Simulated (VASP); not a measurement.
# Hf8Si7Se8 (a cell with a defect) in VASP: notebook

The runs below take Hf8Si7Se8 (a cell with a defect) through single point, with PBE.

Program: VASP 6.6.1. These are calculated values, not measurements. Logs are shortened: lines on timing, memory, paths and dates and some standing lists are left out, and cuts for length are marked.

## (1) The structure

The cell holds a defect, 23 atoms: a = 7.224 Å, b = 7.224 Å, c = 8.278 Å, α = 90.00°, β = 90.00°, γ = 90.00°.

## (2) Single point, PBE

INCAR reads:

```
SYSTEM = Hf8Si7Se8
PREC = Accurate ; ENCUT = 520
EDIFF = 1E-6 ; ISMEAR = -1
SIGMA = 0.1 ; LREAL = Auto
LASPH = .TRUE. ; NELM = 100
ALGO = Fast ; ISIF = 2
LWAVE = .FALSE. ; LCHARG = .FALSE.
GGA = PE ; NBANDS = 95
```

KPOINTS reads:

```
Automatic mesh
0
G
  2 2 2
  0 0 0
```

POSCAR reads:

```
Hf8Si7Se8
1.0
    7.2235880000      0.0000000000      0.0000000000
    0.0000000000      7.2235880000      0.0000000000
    0.0000000000      0.0000000000      8.2782720000
Hf Si Se
8 7 8
Direct
   -0.0079028594      0.2499994463      0.2527186833
    0.2499071099     -0.0078123226      0.7483279119
   -0.0001197466      0.7500027687      0.2551257074
    0.2499035106      0.5078099692      0.7483143825
    0.5077210937      0.2500027687      0.2527080531
    0.7499044796     -0.0000359932      0.7459082040
    0.4999396422      0.7500023534      0.2551276402
    0.7499043412      0.5000235340      0.7459050633
    0.0019785182      0.0020682243      0.0005214856
    0.0019764416      0.4979290070      0.0005155665
    0.2499109861      0.7499936320      0.0025431636
    0.4978377781      0.0020707161      0.0005171369
    0.7499170772      0.2499979235     -0.0015087690
    0.4978318254      0.4979230543      0.0005141170
    0.7499104323      0.7499958469      0.0005166537
    0.0054088079      0.2499946010      0.6314762308
    0.2499087711      0.0055047436      0.3695509159
    0.0020844212      0.7500022150      0.6187050872
    0.2499112629      0.4945023166      0.3695545399
    0.4944026431      0.2499954316      0.6314773180
    0.7499071099      0.0021817413      0.3823268914
    0.4977235690      0.7499973697      0.6187060536
    0.7499118167      0.4978219965      0.3823316025
```

Potentials or basis: VASP PAW PBE potentials, release 64 (Hf_pv, Si, Se).

On the command line:

```console
> cat potpaw_PBE.64/Hf_pv/POTCAR potpaw_PBE.64/Si/POTCAR potpaw_PBE.64/Se/POTCAR > POTCAR
> mpirun -np 1 vasp_std > vasp.out
```

OUTCAR:

```text
SYSTEM = Hf8Si7Se8
   PREC = Accurate
   ENCUT = 520
   EDIFF = 1E-6
   ISMEAR = -1
   LREAL = Auto
   LASPH = .TRUE.
   NELM = 100
   ISIF = 2
   GGA = PE

 ion  position               nearest neighbor table
   1  0.992  0.250  0.253-  21 2.72  23 2.72  13 2.74  17 2.74  19 2.74   9 2.75  10 2.75  16 3.14
                             5 3.50   3 3.61   3 3.61   5 3.72
   2  0.250  0.992  0.748-  22 2.72  18 2.72  11 2.74  20 2.74  16 2.74  12 2.75   9 2.75  17 3.14
                             4 3.50   6 3.61   6 3.61   4 3.72
   3  1.000  0.750  0.255-  17 2.75  19 2.75  11 2.76  21 2.77  23 2.77  15 2.78   9 2.79  10 2.79
                            18 3.01   7 3.61   7 3.61   1 3.61   1 3.61
   4  0.250  0.508  0.748-  22 2.72  18 2.72  11 2.74  16 2.74  20 2.74  14 2.75  10 2.75  19 3.14
                             2 3.50   8 3.61   8 3.61   2 3.72
   5  0.508  0.250  0.253-  21 2.72  23 2.72  13 2.74  17 2.74  19 2.74  14 2.75  12 2.75  20 3.14
                             1 3.50   7 3.61   7 3.61   1 3.72
   6  0.750  1.000  0.746-  20 2.75  16 2.75  13 2.76  18 2.77  22 2.77  15 2.78  12 2.79   9 2.79
                            21 3.01   8 3.61   8 3.61   2 3.61   2 3.61
   7  0.500  0.750  0.255-  19 2.75  17 2.75  11 2.76  21 2.77  23 2.77  15 2.78  12 2.79  14 2.79
                            22 3.01   3 3.61   3 3.61   5 3.61   5 3.61
   8  0.750  0.500  0.746-  20 2.75  16 2.75  13 2.76  22 2.77  18 2.77  15 2.78  14 2.79  10 2.79
                            23 3.01   6 3.61   6 3.61   4 3.61   4 3.61
   9  0.002  0.002  0.001-  13 2.55  11 2.55  15 2.58   2 2.75   1 2.75   3 2.79   6 2.79
[... 9 lines left out ...]
  16  0.005  0.250  0.631-   4 2.74   2 2.74   8 2.75   6 2.75   1 3.14
  17  0.250  0.006  0.370-   1 2.74   5 2.74   3 2.75   7 2.75   2 3.14
  18  0.002  0.750  0.619-   4 2.72   2 2.72   6 2.77   8 2.77   3 3.01
  19  0.250  0.495  0.370-   5 2.74   1 2.74   7 2.75   3 2.75   4 3.14
  20  0.494  0.250  0.631-   2 2.74   4 2.74   8 2.75   6 2.75   5 3.14
  21  0.750  0.002  0.382-   1 2.72   5 2.72   7 2.77   3 2.77   6 3.01
  22  0.498  0.750  0.619-   4 2.72   2 2.72   6 2.77   8 2.77   7 3.01
  23  0.750  0.498  0.382-   1 2.72   5 2.72   3 2.77   7 2.77   8 3.01

  LATTYP: Found a simple tetragonal cell.
 ALAT       =     7.2235880000
 C/A-ratio  =     1.1460055585

  Lattice vectors:

 A1 = (   7.2235880000,   0.0000000000,   0.0000000000)
 A2 = (   0.0000000000,   7.2235880000,   0.0000000000)
 A3 = (   0.0000000000,   0.0000000000,   8.2782720000)

Analysis of symmetry for initial positions (statically):
=====================================================================
 Subroutine PRICEL returns:
 Original cell was already a primitive cell.

 Routine SETGRP: Setting up the symmetry group for a
 simple tetragonal supercell.

 Subroutine GETGRP returns: Found  1 space group operations
 (whereof  1 operations were pure point group operations)
[... 155 lines left out ...]
   EFERMI =   0.00;   METHOD = LEGACY
   ISMEAR =    -1;   SIGMA  =   0.10  broadening in eV -4-tet -1-fermi 0-gaus
   EFERMI_NEDOS =   21; number of points for ismear=-14 and -15
   IALGO  =     68    algorithm
   IMIX   =      4    mixing-type and parameters
     AMIX     =   0.40;   BMIX     =  1.00
     AMIX_MAG =   1.60;   BMIX_MAG =  1.00
  volume/ion in A,a.u.               =      18.78       126.74
  Fermi-wavevector in a.u.,A,eV,Ry     =   1.165828  2.203096 18.492426  1.359155
  Thomas-Fermi vector in A             =   2.302349
   LORBIT       =      0    0 simple, 1 ext, 2 COOP (PROOUT), +10 PAW based schemes
   GGA     = PE    functional components
   LHFCALC =     F    Hartree Fock is set to
   AEXX    =    0.0000 exact exchange contribution
   IVDW    =     0    specifies the selected vdW correction
   LEPSILON=     F    determine dielectric tensor
   LRPA    =     F    only Hartree local field effects (RPA)
 non-spin polarized calculation
 RMM-DIIS sequential band-by-band and
  energy-cutoff  :      520.00
  volume of cell :      431.96
 maximum number of plane-waves:     11670
 NGX is ok and might be reduce to    54
   NGX = 27   NGY = 27   NGZ = 31

 number of electron     155.9999990 magnetization

 Free energy of the ion-electron system (eV)
  ---------------------------------------------------
  ext. energy  EPLUGINS =         0.00000000
  ---------------------------------------------------
  free energy    TOTEN  =      -166.79570372 eV

  energy without entropy =     -166.54056405  energy(sigma->0) =     -166.66813389

 E-fermi :   6.7266     XC(G=0): -10.9868

 val. band max:        6.7201771165   @ k =   0.5000   0.5000   0.0000
 cond. band min:       6.7312344024   @ k =   0.0000   0.5000   0.5000
 fundamental gap:      0.0110572860
 Fermi energy:         6.7266319984

 k-point     1 :       0.0000    0.0000    0.0000
  band No.  band energies     occupation
      1     -24.6791      2.00000
      2     -24.6786      2.00000
      3     -24.5890      2.00000
      4     -24.5890      2.00000
      5     -24.5656      2.00000
      6     -24.5622      2.00000
[... 733 lines left out ...]
     89       8.9523      0.00000
     90       8.9929      0.00000
 [bands above 90 left out]

------------------------ aborting loop because EDIFF is reached ----------------------------------------

  FORCE on cell =-STRESS in cart. coord.  units (eV):
  Direction    XX          YY          ZZ          XY          YZ          ZX
  --------------------------------------------------------------------------------------
  -------------------------------------------------------------------------------------
  Total        1.8848298      1.8923818      3.7498274     -0.0004581     -0.0014854      0.0079687
  in kB        6.9909644      7.0189753     13.9083699     -0.0016993     -0.0055094      0.0295566
  external PRESSURE =       9.3061032 kB  Pullay stress =       0.0000000 kB

 VOLUME and BASIS-vectors are now :
 -----------------------------------------------------------------------------
  energy-cutoff  :      520.00
  volume of cell :      431.96
      direct lattice vectors                 reciprocal lattice vectors
     7.223588000  0.000000000  0.000000000     0.138435359  0.000000000  0.000000000
     0.000000000  7.223588000  0.000000000     0.000000000  0.138435359  0.000000000
     0.000000000  0.000000000  8.278272000     0.000000000  0.000000000  0.120798157

 POSITION                                       TOTAL-FORCE (eV/Angst)
 -----------------------------------------------------------------------------------
      7.16650      1.80589      2.09207        -0.002386      0.000193      0.018213
      1.80523      7.16716      6.19486         0.000201     -0.002106     -0.021157
      7.22272      5.41771      2.11200         0.001543     -0.000181      0.017175
      1.80520      3.66821      6.19475         0.000208      0.002050     -0.020470
      3.66757      1.80592      2.09199         0.002791     -0.000091      0.018724
      5.41700      7.22333      6.17483        -0.000005      0.001658     -0.018887
[... 15 lines left out ...]
      3.59535      5.41767      5.12182        -0.007111      0.000169      0.025245
      5.41705      3.59606      3.16504        -0.000362     -0.009325     -0.029121
 -----------------------------------------------------------------------------------
    total drift:                               -0.006202      0.000043      0.031921

  FREE ENERGIE OF THE ION-ELECTRON SYSTEM (eV)
  ---------------------------------------------------
  free  energy   TOTEN  =      -166.7957037215 eV

  energy  without entropy=     -166.5405640496  energy(sigma->0) =     -166.66813389
```

OSZICAR:

```text
N       E                     dE             d eps       ncg     rms          rms(c)
DAV:   1     0.818781942596E+03    0.81878E+03   -0.76140E+04  1528   0.150E+03
DAV:   2    -0.986330272752E+02   -0.91741E+03   -0.88525E+03  1792   0.347E+02
DAV:   3    -0.174753891138E+03   -0.76121E+02   -0.74396E+02  1888   0.694E+01
DAV:   4    -0.176820369301E+03   -0.20665E+01   -0.20533E+01  1832   0.125E+01
DAV:   5    -0.176867887057E+03   -0.47518E-01   -0.47441E-01  1848   0.177E+00    0.120E+02
RMM:   6    -0.166390669208E+03    0.10477E+02   -0.32057E+01  1814   0.101E+01    0.811E+01
RMM:   7    -0.169163430467E+03   -0.27728E+01   -0.41425E+01  2167   0.115E+01    0.133E+01
RMM:   8    -0.167089595853E+03    0.20738E+01   -0.18913E+01  1850   0.813E+00    0.362E+00
RMM:   9    -0.166775601028E+03    0.31399E+00   -0.12885E+00  1656   0.263E+00    0.157E+00
RMM:  10    -0.166804745841E+03   -0.29145E-01   -0.34561E-01  1996   0.998E-01    0.111E+00
RMM:  11    -0.166795637209E+03    0.91086E-02   -0.57075E-02  1944   0.484E-01    0.408E-01
RMM:  12    -0.166795573208E+03    0.64002E-04   -0.16865E-02  1985   0.251E-01    0.199E-01
RMM:  13    -0.166795904728E+03   -0.33152E-03   -0.49646E-03  2196   0.128E-01    0.145E-01
RMM:  14    -0.166795671299E+03    0.23343E-03   -0.12282E-03  1914   0.641E-02    0.714E-02
RMM:  15    -0.166795703399E+03   -0.32100E-04   -0.45970E-04  2127   0.363E-02    0.310E-02
RMM:  16    -0.166795707038E+03   -0.36389E-05   -0.68222E-05  1977   0.136E-02    0.157E-02
RMM:  17    -0.166795703365E+03    0.36737E-05   -0.24535E-05  1788   0.851E-03    0.463E-03
RMM:  18    -0.166795703722E+03   -0.35697E-06   -0.94725E-06  1578   0.483E-03
   1 F= -.16679570E+03 E0= -.16666813E+03  d E =-.255140E+00
```

stdout:

```text
POSCAR found type information on POSCAR HfSiSe
 POSCAR found :  3 types and      23 ions
 scaLAPACK will be used
 LDA part: xc-table for (Slater+PW92), standard interpolation
 POSCAR, INCAR and KPOINTS ok, starting setup
 FFT: planning ... GRIDC
 FFT: planning ... GRID_SOFT
 FFT: planning ... GRID
 WAVECAR not read
 entering main loop
```

Wall time 8.6 min (1 thread of Intel Xeon Platinum 8488C (Sapphire Rapids), shared host); peak memory 0.55 GiB.

What came out:

| Item | Value |
| --- | --- |
| Free energy | -166.7957 eV |
| Pressure | 0.9 GPa |
| Largest force | 0.031 eV/Å |
| Band gap on the k mesh | none (metal or under the smearing width) |

Forces on the atoms (eV/Å):
```
Hf  -0.002  0.000  0.018
Hf   0.000 -0.002 -0.021
Hf   0.002  0.000  0.017
Hf   0.000  0.002 -0.020
Hf   0.003  0.000  0.019
Hf   0.000  0.002 -0.019
Hf  -0.001  0.000  0.017
Hf   0.000 -0.001 -0.019
Si  -0.006 -0.005 -0.001
Si  -0.005  0.005  0.000
Si   0.000  0.000  0.000
Si   0.006 -0.005 -0.001
Si   0.000  0.000  0.007
Si   0.006  0.005 -0.001
Si   0.000  0.000 -0.001
Se   0.004  0.000  0.022
Se  -0.001  0.003 -0.016
Se   0.006  0.000  0.025
Se  -0.001 -0.004 -0.016
Se  -0.003  0.000  0.022
Se   0.000  0.009 -0.029
Se  -0.007  0.000  0.025
Se   0.000 -0.009 -0.029
```

Caveat: the k mesh is coarse (spacing up to 0.43 Å⁻¹), so the values aren't converged.

## (3) Single point, PBE

INCAR reads:

```
PREC = Accurate ; ENCUT = 520
EDIFF = 1E-6 ; ISMEAR = -1
SIGMA = 0.1 ; LREAL = Auto
LASPH = True ; NELM = 100
ALGO = Fast ; ISIF = 2
LWAVE = False ; LCHARG = False
GGA = PE ; NBANDS = 95
```

KPOINTS reads:

```
regular mesh
0
Gamma
  2 2 2
```

POSCAR reads:

```
Hf8Si7Se8
1.0
    7.2235880000      0.0000000000      0.0000000000
    0.0000000000      7.2235880000      0.0000000000
    0.0000000000      0.0000000000      8.2782720000
Hf Si Se
8 7 8
Direct
   -0.0101977023      0.2397884542      0.2663590904
    0.2496806296      0.0009690475      0.7486172235
    0.0002105602      0.7488947321      0.2525663568
    0.2600897227      0.5100760176      0.7348261811
    0.4989088525      0.2501975473      0.2525679272
    0.7522994113      0.0022862600      0.7473823039
    0.4975919169      0.7475786271      0.2538029676
    0.7509831679      0.4996676167      0.7486187939
    0.0035602806      0.0001075643      0.0028112147
    0.1249469100      0.3749322359      0.0005929982
    0.2463336779      0.7497606453     -0.0016263056
    0.5017192287     -0.0018411903      0.0005925150
    0.7501165626      0.2535436683      0.0028114563
    0.4997717201      0.4963190038     -0.0016258224
    0.7481729301      0.7517052468      0.0005926358
    0.0018521267      0.2518392522      0.6225035853
    0.2489700409     -0.0006881622      0.3762338324
    0.0009215642      0.7505524955      0.6249519223
    0.2480390631      0.4980260502      0.3786820486
    0.5005660622      0.2509081360      0.6249515599
    0.7450829145     -0.0049317597      0.3817323229
    0.5048099366      0.7547952624      0.6194528278
    0.7493255429      0.4989563358      0.3762334700
```

Potentials or basis: VASP PAW PBE potentials, release 64 (Hf_pv, Si, Se).

On the command line:

```console
> cat potpaw_PBE.64/Hf_pv/POTCAR potpaw_PBE.64/Si/POTCAR potpaw_PBE.64/Se/POTCAR > POTCAR
> mpirun -np 1 vasp_std > vasp.out
```

Wall time 7.6 min (1 thread of Intel Xeon Platinum 8259CL at 2.50GHz (Skylake/Cascade Lake), shared host); peak memory 0.52 GiB.

Results (log left out):

| Quantity | Value |
| --- | --- |
| Free energy | -165.7188 eV |
| Pressure | 1.0 GPa |
| Largest force | 0.033 eV/Å |
| Band gap on the k mesh | none (metal or under the smearing width) |

Forces in eV/Å, atoms in the order of the input:
```
Hf  -0.003 -0.003  0.029
Hf   0.003 -0.008 -0.020
Hf  -0.003  0.008  0.020
Hf   0.003  0.003 -0.029
Hf   0.008 -0.003  0.020
Hf  -0.005 -0.005 -0.021
Hf   0.005  0.005  0.021
Hf  -0.008  0.003 -0.020
Si   0.023 -0.021  0.004
Si   0.000  0.000  0.000
Si  -0.023  0.021 -0.004
Si   0.018 -0.018  0.000
Si  -0.021  0.023  0.004
Si   0.021 -0.023 -0.004
Si  -0.018  0.018  0.000
Se  -0.001 -0.001  0.032
Se  -0.005 -0.003 -0.022
Se   0.005  0.003  0.022
Se   0.001  0.001 -0.032
Se   0.003  0.005  0.022
Se   0.004  0.004 -0.032
Se  -0.004 -0.004  0.032
Se  -0.003 -0.005 -0.022
```

Stress tensor (GPa, compression positive):
```
 0.22  0.29 -0.55
 0.29  0.22 -0.55
-0.55 -0.55  2.42
```

Levels at points of the mesh, in eV from the Fermi level:
| k point | band 75 | band 76 | band 77 | band 78 | band 79 | band 80 | band 81 | band 82 |
| --- | --- | --- | --- | --- | --- | --- | --- | --- |
| (0.00, 0.00, 0.00) | -0.80 | -0.04 | 0.02 | 0.09 | 0.14 | 0.22 | 0.37 | 0.54 |
| (0.50, 0.00, 0.00) | -1.10 | -0.92 | -0.58 | -0.44 | -0.08 | 0.41 | 1.04 | 1.04 |
| (0.50, 0.50, 0.00) | -1.04 | -0.37 | -0.28 | -0.07 | -0.06 | 0.62 | 1.17 | 1.24 |
| (0.00, 0.00, 0.50) | -1.25 | -0.43 | 0.19 | 0.31 | 0.46 | 0.61 | 0.66 | 0.87 |
| (0.50, 0.00, 0.50) | -1.33 | -1.00 | -0.19 | -0.12 | 0.07 | 0.18 | 0.20 | 0.36 |
| (0.50, 0.50, 0.50) | -1.58 | -0.75 | -0.57 | -0.34 | -0.31 | 0.22 | 1.61 | 1.62 |

Caveat: the k mesh is coarse (spacing up to 0.43 Å⁻¹), so the values aren't converged. The run has no spin-orbit coupling, so splittings on Hf are missing.

## (4) Single point, PBE

INCAR reads:

```
PREC = Accurate
ENCUT = 520
EDIFF = 1E-6
ISMEAR = -1
SIGMA = 0.1
LREAL = Auto
LASPH = True
NELM = 100
ALGO = Fast
ISIF = 2
LWAVE = False
LCHARG = False
GGA = PE
NBANDS = 95
```

KPOINTS is that of step 3.

POSCAR reads:

```
Hf8Si7Se8
1.0
    7.2235880000      0.0000000000      0.0000000000
    0.0000000000      7.2235880000      0.0000000000
    0.0000000000      0.0000000000      8.2782720000
Hf Si Se
8 7 8
Direct
   -0.0106557849      0.2424941733      0.2629414689
    0.2500305942     -0.0038461496      0.7482309110
    0.0007187564      0.7454298335      0.2521109478
    0.2573981240      0.5105480822      0.7381679413
    0.5037384469      0.2498617031      0.2528782577
    0.7519214828      0.0022102589      0.7473888270
    0.4976821768      0.7479708145      0.2537204624
    0.7544623254      0.4991735409      0.7489983417
    0.0013231652     -0.0011636876      0.0027035835
    0.0621220369      0.4377708142      0.0005548259
    0.2457802134      0.7492572943     -0.0004242431
    0.4998528432      0.0000394541      0.0005545843
    0.7506345877      0.2541115302      0.0015335326
    0.5010566771      0.4985698243     -0.0015941733
    0.7487669563      0.7511254795      0.0005547051
    0.0037099292      0.2510997305      0.6249945641
    0.2486481787      0.0013955669      0.3725691787
    0.0006661509      0.7514649230      0.6213598683
    0.2487925668      0.4961823681      0.3761148462
    0.4984965920      0.2512442570      0.6285402316
    0.7450758543     -0.0022754620      0.3817296653
    0.5021677593      0.7548164430      0.6193795034
    0.7484272359      0.4992260079      0.3797495419
```

On the command line:

```console
> cat potpaw_PBE.64/Hf_pv/POTCAR potpaw_PBE.64/Si/POTCAR potpaw_PBE.64/Se/POTCAR > POTCAR
> mpirun -np 1 vasp_std > vasp.out
```

It took 9.1 min on 1 thread of Intel Xeon Platinum 8259CL at 2.50GHz (Skylake/Cascade Lake), shared host; peak memory 0.52 GiB.

Results (log left out):

```yaml
Free_energy: -166.2720 eV
Pressure: 0.9 GPa
Largest_force: 1.223 eV/Å
Band_gap_on_the_k_mesh: none (metal or under the smearing width)
```

Forces in eV/Å, atoms in the order of the input:
```
Hf   0.029 -0.005 -0.027
Hf   0.052 -0.118 -0.025
Hf   0.046 -0.084  0.010
Hf   0.005 -0.029  0.027
Hf   0.118 -0.052  0.025
Hf   0.031 -0.050 -0.020
Hf   0.050 -0.031  0.020
Hf   0.084 -0.046 -0.010
Si   0.024 -0.085 -0.003
Si  -0.865  0.865  0.000
Si  -0.003 -0.028  0.018
Si   0.030 -0.030  0.000
Si   0.028  0.003 -0.018
Si   0.085 -0.024  0.003
Si   0.029 -0.029  0.000
Se   0.064 -0.057  0.067
Se   0.036 -0.006 -0.074
Se   0.040 -0.022 -0.035
Se   0.057 -0.064 -0.067
Se   0.006 -0.036  0.074
Se   0.038  0.007 -0.023
Se  -0.007 -0.038  0.023
Se   0.022 -0.040  0.035
```

Stress tensor (GPa, compression positive):
```
 0.45  0.31 -0.44
 0.31  0.45 -0.44
-0.44 -0.44  1.68
```

Levels at points of the mesh, in eV from the Fermi level:
```
           k point  band 76  band 77  band 78  band 79  band 80  band 81
(0.00, 0.00, 0.00)    -0.35     0.10     0.13     0.27     0.35     0.57
(0.50, 0.00, 0.00)    -0.97    -0.53    -0.48    -0.09     0.65     1.06
(0.50, 0.50, 0.00)    -0.35    -0.22    -0.15    -0.02     0.90     1.21
(0.00, 0.00, 0.50)    -0.25    -0.11     0.32     0.46     0.56     0.94
(0.50, 0.00, 0.50)    -0.97    -0.33    -0.05     0.07     0.21     0.29
(0.50, 0.50, 0.50)    -0.72    -0.52    -0.35    -0.33     0.39     1.63
```

Caveat: the k mesh is coarse (spacing up to 0.43 Å⁻¹), so the values aren't converged.

(Continued in part 2 of 2.)
